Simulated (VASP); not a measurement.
# ZrAs (P6_3/mmc) in VASP: single point with PBEsol

Aim: the single point of ZrAs with PBEsol.

Everything below comes from runs of VASP 6.6.1. Logs are shortened: lines on timing, memory, paths and dates and some standing lists are left out, and cuts for length are marked.

**1. The cell of the first run**

The structure is hexagonal, space group P6_3/mmc (No. 194). The conventional cell has a = 3.779 Å, b = 3.779 Å, c = 12.849 Å, α = 90.00°, β = 90.00°, γ = 120.00°. Within 3.5 Å of Zr (site symmetry 3m) lie 6 As at 2.65 to 2.78 Å and 1 Zr at 3.43 Å. As (site symmetry -3m) has 6 Zr at 2.65 Å within 3.5 Å. As (site symmetry -6m2) has 6 Zr at 2.78 Å and 12 As at 3.78 to 3.88 Å within 3.9 Å.

**2. Single point, PBEsol**

INCAR reads:

```
SYSTEM = ZrAs
PREC = Accurate ; ENCUT = 500
EDIFF = 1E-6 ; ISMEAR = -1
SIGMA = 0.1 ; LREAL = .FALSE.
LASPH = .TRUE. ; NELM = 120
ALGO = Normal ; ISIF = 2
LWAVE = .FALSE. ; LCHARG = .FALSE.
GGA = PS ; NBANDS = 44
GGA_COMPAT = .FALSE.
```

KPOINTS reads:

```
Automatic mesh
0
G
  6 6 2
  0 0 0
```

POSCAR reads:

```
ZrAs
1.0
    3.7792345000      0.0000000029      0.0000000000
   -1.8896172525      3.2729130824      0.0000000000
    0.0000000000      0.0000000000     12.8493897789
Zr As
4 4
Direct
    0.3333333333      0.6666666667      0.1165254790
    0.6666666667      0.3333333333      0.6165254790
    0.3333333333      0.6666666667      0.3834745210
    0.6666666667      0.3333333333      0.8834745210
    0.0000000000      0.0000000000      0.0000000000
    0.0000000000      0.0000000000      0.5000000000
    0.6666666667      0.3333333333      0.2500000000
    0.3333333333      0.6666666667      0.7500000000
```

Potentials or basis: VASP PAW PBE potentials, release 64 (Zr_sv, As).

Launch:

```sh
> cat potpaw_PBE.64/Zr_sv/POTCAR potpaw_PBE.64/As/POTCAR > POTCAR
> mpirun -np 1 vasp_std > vasp.out
```

OUTCAR:

```text
SYSTEM = ZrAs
   PREC = Accurate
   ENCUT = 500
   EDIFF = 1E-6
   ISMEAR = -1
   LREAL = .FALSE.
   LASPH = .TRUE.
   NELM = 120
   ISIF = 2
   GGA = PS

 ion  position               nearest neighbor table
   1  0.333  0.667  0.117-   5 2.65   5 2.65   5 2.65   7 2.78   7 2.78   7 2.78   3 3.43   4 3.71
                             4 3.71   4 3.71
   2  0.667  0.333  0.617-   6 2.65   6 2.65   6 2.65   8 2.78   8 2.78   8 2.78   4 3.43   3 3.71
                             3 3.71   3 3.71
   3  0.333  0.667  0.383-   6 2.65   6 2.65   6 2.65   7 2.78   7 2.78   7 2.78   1 3.43   2 3.71
                             2 3.71   2 3.71
   4  0.667  0.333  0.883-   5 2.65   5 2.65   5 2.65   8 2.78   8 2.78   8 2.78   2 3.43   1 3.71
                             1 3.71   1 3.71
   5  0.000  0.000  0.000-   1 2.65   4 2.65   1 2.65   4 2.65   4 2.65   1 2.65
   6  0.000  0.000  0.500-   2 2.65   3 2.65   3 2.65   2 2.65   2 2.65   3 2.65
   7  0.667  0.333  0.250-   1 2.78   3 2.78   1 2.78   3 2.78   1 2.78   3 2.78
   8  0.333  0.667  0.750-   2 2.78   4 2.78   2 2.78   4 2.78   2 2.78   4 2.78

  LATTYP: Found a hexagonal cell.
 ALAT       =     3.7792345000
 C/A-ratio  =     3.3999980099

  Lattice vectors:

 A1 = (   3.7792345000,   0.0000000029,   0.0000000000)
 A2 = (  -1.8896172525,   3.2729130824,   0.0000000000)
 A3 = (   0.0000000000,   0.0000000000,  12.8493897789)

Analysis of symmetry for initial positions (statically):
=====================================================================
 Subroutine PRICEL returns:
 Original cell was already a primitive cell.

 Routine SETGRP: Setting up the symmetry group for a
 hexagonal supercell.

 Subroutine GETGRP returns: Found 24 space group operations
 (whereof 12 operations were pure point group operations)
 out of a pool of 24 trial point group operations.

The static configuration has the point symmetry D_3d.
 The point group associated with its full space group is D_6h.

Analysis of symmetry for dynamics (positions and initial velocities):
=====================================================================
 Subroutine PRICEL returns:
 Original cell was already a primitive cell.

 Routine SETGRP: Setting up the symmetry group for a
 hexagonal supercell.

 Subroutine GETGRP returns: Found 24 space group operations
 (whereof 12 operations were pure point group operations)
 out of a pool of 24 trial point group operations.

The dynamic configuration has the point symmetry D_3d.
 The point group associated with its full space group is D_6h.

 Subroutine INISYM returns: Found 24 space group operations
 (whereof 12 operations are pure point group operations),
 and found     1 'primitive' translations

----------------------------------------------------------------------------------------

                                     Primitive cell

  volume of cell :     158.9355

  direct lattice vectors                    reciprocal lattice vectors
     3.779234500  0.000000003  0.000000000     0.264603850  0.152769104  0.000000000
    -1.889617252  3.272913082  0.000000000    -0.000000000  0.305538208  0.000000000
     0.000000000  0.000000000 12.849389779     0.000000000  0.000000000  0.077824707

  length of vectors
     3.779234500  3.779234500 12.849389779     0.305538208  0.305538208  0.077824707

  position of ions in fractional coordinates (direct lattice)
     0.333333333  0.666666667  0.116525479
     0.666666667  0.333333333  0.616525479
     0.333333333  0.666666667  0.383474521
     0.666666667  0.333333333  0.883474521
     0.000000000  0.000000000  0.000000000
     0.000000000  0.000000000  0.500000000
     0.666666667  0.333333333  0.250000000
     0.333333333  0.666666667  0.750000000

  ion indices of the primitive-cell ions
   primitive index   ion index
                 1           1
                 2           2
                 3           3
                 4           4
                 5           5
                 6           6
                 7           7
                 8           8

----------------------------------------------------------------------------------------

 KPOINTS: Automatic mesh

Automatic generation of k-mesh.
 Grid dimensions read from file:
 generate k-points for:    6    6    2

 Generating k-lattice:

  Cartesian coordinates                     Fractional coordinates (reciprocal lattice)
     0.044100642  0.025461517  0.000000000     0.166666667  0.000000000  0.000000000
    -0.000000000  0.050923035  0.000000000     0.000000000  0.166666667  0.000000000
     0.000000000  0.000000000  0.038912354     0.000000000  0.000000000  0.500000000

  Length of vectors
     0.050923035  0.050923035  0.038912354

  Shift w.r.t. Gamma in fractional coordinates (k-lattice)
     0.000000000  0.000000000  0.000000000

 Subroutine IBZKPT returns following result:
 ===========================================

 Found     14 irreducible k-points:

 Following reciprocal coordinates:
            Coordinates               Weight
  0.000000  0.000000  0.000000      1.000000
  0.166667 -0.000000  0.000000      6.000000
  0.333333  0.000000  0.000000      6.000000
  0.500000  0.000000  0.000000      3.000000
  0.166667  0.166667  0.000000      6.000000
  0.333333  0.166667  0.000000     12.000000
  0.333333  0.333333  0.000000      2.000000
  0.000000  0.000000  0.500000      1.000000
  0.166667 -0.000000  0.500000      6.000000
  0.333333  0.000000  0.500000      6.000000
  0.500000  0.000000  0.500000      3.000000
  0.166667  0.166667  0.500000      6.000000
  0.333333  0.166667  0.500000     12.000000
  0.333333  0.333333  0.500000      2.000000
   k-points           NKPTS =     14   k-points in BZ     NKDIM =     14   number of bands    NBANDS=     44
   number of dos      NEDOS =    301   number of ions     NIONS =      8
   total plane-waves  NPLWV =  75264
   dimension x,y,z NGX =    28 NGY =   28 NGZ =   96
   dimension x,y,z NGXF=    56 NGYF=   56 NGZF=  192
   ions per type =               4   4
   NGX,Y,Z   is equivalent  to a cutoff of  12.32, 12.32, 12.42 a.u.
   NGXF,Y,Z  is equivalent  to a cutoff of  24.63, 24.63, 24.84 a.u.
 SYSTEM =  ZrAs
   PREC   = accura    normal or accurate (medium, high low for compatibility)
   ISTART =      0    job   : 0-new  1-cont  2-samecut
   ICHARG =      2    charge: 1-file 2-atom 10-const
   ISPIN  =      1    spin polarized calculation?
   LNONCOLLINEAR =      F non collinear calculations
   LSORBIT =      F    spin-orbit coupling
   LASPH  =      T    aspherical Exc in radial PAW
   ENCUT  =  500.0 eV  36.75 Ry    6.06 a.u.   6.89  6.89 23.43*2*pi/ulx,y,z
   NELM   =    120;   NELMIN=  2; NELMDL= -5     # of ELM steps
   EDIFF  = 0.1E-05   stopping-criterion for ELM
   LREAL  =      F    real-space projection
   EDIFFG = 0.1E-04   stopping-criterion for IOM
   NSW    =      0    number of steps for IOM
   IBRION =     -1    ionic relax: 0-MD 1-quasi-New 2-CG
   NFREE  =      0    steps in history (QN), initial steepest desc. (CG)
   ISIF   =      2    stress and relaxation
   ISYM   =      2    0-nonsym 1-usesym 2-fastsym
   POTIM  = 0.5000    time-step for ionic-motion
   TEBEG  =    0.0;   TEEND  =   0.0 temperature during run
   PSTRESS=    0.0 pullay stress
   NELECT =      68.0000    total number of electrons
   NUPDOWN=      -1.0000    fix difference up-down
   EMIN   =  10.00;   EMAX   =-10.00  energy-range for DOS
   EFERMI =   0.00;   METHOD = LEGACY
   ISMEAR =    -1;   SIGMA  =   0.10  broadening in eV -4-tet -1-fermi 0-gaus
   EFERMI_NEDOS =   21; number of points for ismear=-14 and -15
   IALGO  =     38    algorithm
   IMIX   =      4    mixing-type and parameters
     AMIX     =   0.40;   BMIX     =  1.00
     AMIX_MAG =   1.60;   BMIX_MAG =  1.00
  volume/ion in A,a.u.               =      19.87       134.07
  Fermi-wavevector in a.u.,A,eV,Ry     =   1.233590  2.331147 20.704590  1.521744
  Thomas-Fermi vector in A             =   2.368314
   LORBIT       =      0    0 simple, 1 ext, 2 COOP (PROOUT), +10 PAW based schemes
   GGA     = PS    functional components
   LHFCALC =     F    Hartree Fock is set to
   AEXX    =    0.0000 exact exchange contribution
   IVDW    =     0    specifies the selected vdW correction
   LEPSILON=     F    determine dielectric tensor
   LRPA    =     F    only Hartree local field effects (RPA)
 non-spin polarized calculation
  energy-cutoff  :      500.00
  volume of cell :      158.94
 maximum number of plane-waves:      4066
 NGX is ok and might be reduce to    28
   NGX = 13   NGY = 13   NGZ = 47

 number of electron      68.0000000 magnetization

 Free energy of the ion-electron system (eV)
  ---------------------------------------------------
  ext. energy  EPLUGINS =         0.00000000
  ---------------------------------------------------
  free energy    TOTEN  =       -66.54532048 eV

  energy without entropy =      -66.47032436  energy(sigma->0) =      -66.50782242

 E-fermi :   8.4881     XC(G=0): -11.2050

 val. band max:        8.4769309118   @ k =   0.0000   0.0000   0.5000
 cond. band min:       8.5628110159   @ k =   0.1667   0.1667   0.0000
 fundamental gap:      0.0858801042
 Fermi energy:         8.4881374180

 k-point     1 :       0.0000    0.0000    0.0000
  band No.  band energies     occupation
      1     -40.7361      2.00000
      2     -40.7251      2.00000
      3     -40.7225      2.00000
      4     -40.7114      2.00000
      5     -19.0115      2.00000
      6     -18.8518      2.00000
[... 36 lines left out ...]
     43       9.6032      0.00003
     44      10.4229      0.00000

 k-point     2 :       0.1667   -0.0000    0.0000
  band No.  band energies     occupation
      1     -40.7319      2.00000
      2     -40.7209      2.00000
      3     -40.7198      2.00000
      4     -40.7088      2.00000
      5     -18.9923      2.00000
      6     -18.8631      2.00000
[... 556 lines left out ...]
 k-point    14 :       0.3333    0.3333    0.5000
  band No.  band energies     occupation
      1     -40.7137      2.00000
      2     -40.7137      2.00000
      3     -40.7030      2.00000
      4     -40.7030      2.00000
      5     -18.9475      2.00000
      6     -18.9475      2.00000
[... 36 lines left out ...]
     43      11.2357      0.00000
     44      11.2357      0.00000

------------------------ aborting loop because EDIFF is reached ----------------------------------------

  FORCE on cell =-STRESS in cart. coord.  units (eV):
  Direction    XX          YY          ZZ          XY          YZ          ZX
  --------------------------------------------------------------------------------------
  -------------------------------------------------------------------------------------
  Total        0.3318562      0.3318562      0.3585217      0.0000000      0.0000000      0.0000000
  in kB        3.3453355      3.3453355      3.6141422      0.0000000      0.0000000      0.0000000
  external PRESSURE =       3.4349377 kB  Pullay stress =       0.0000000 kB

 VOLUME and BASIS-vectors are now :
 -----------------------------------------------------------------------------
  energy-cutoff  :      500.00
  volume of cell :      158.94
      direct lattice vectors                 reciprocal lattice vectors
     3.779234500  0.000000003  0.000000000     0.264603850  0.152769104  0.000000000
    -1.889617252  3.272913082  0.000000000    -0.000000000  0.305538208  0.000000000
     0.000000000  0.000000000 12.849389779     0.000000000  0.000000000  0.077824707

 POSITION                                       TOTAL-FORCE (eV/Angst)
 -----------------------------------------------------------------------------------
     -0.00000      2.18194      1.49728        -0.000000      0.000000      0.009368
      1.88962      1.09097      7.92198         0.000000     -0.000000      0.009368
     -0.00000      2.18194      4.92741        -0.000000      0.000000     -0.009368
      1.88962      1.09097     11.35211         0.000000     -0.000000     -0.009368
      0.00000      0.00000      0.00000        -0.000000     -0.000000     -0.000000
      0.00000      0.00000      6.42469        -0.000000     -0.000000     -0.000000
      1.88962      1.09097      3.21235        -0.000000      0.000000      0.000000
     -0.00000      2.18194      9.63704         0.000000     -0.000000      0.000000
 -----------------------------------------------------------------------------------
    total drift:                               -0.000000      0.000000     -0.000000

  FREE ENERGIE OF THE ION-ELECTRON SYSTEM (eV)
  ---------------------------------------------------
  free  energy   TOTEN  =       -66.5453204763 eV

  energy  without entropy=      -66.4703243641  energy(sigma->0) =      -66.50782242
```

It took 2.3 min on 1 thread of Intel Xeon (Emerald Rapids), shared host; peak memory 0.28 GiB.

What came out:

* Free energy: -66.5453 eV
* Pressure: 0.3 GPa
* Largest force: 0.009 eV/Å
* Band gap on the k mesh: zero (bands 34 and 35 overlap by 0.88 eV)

Forces on the atoms (eV/Å):
```
Zr   0.000  0.000  0.009
Zr   0.000  0.000  0.009
Zr   0.000  0.000 -0.009
Zr   0.000  0.000 -0.009
As   0.000  0.000  0.000
As   0.000  0.000  0.000
As   0.000  0.000  0.000
As   0.000  0.000  0.000
```

Caveat: the PAW data sets were made with another functional, which shifts forces and pressure a little.

The gap in the log of VASP goes by the Fermi energy; the results here count the filled bands.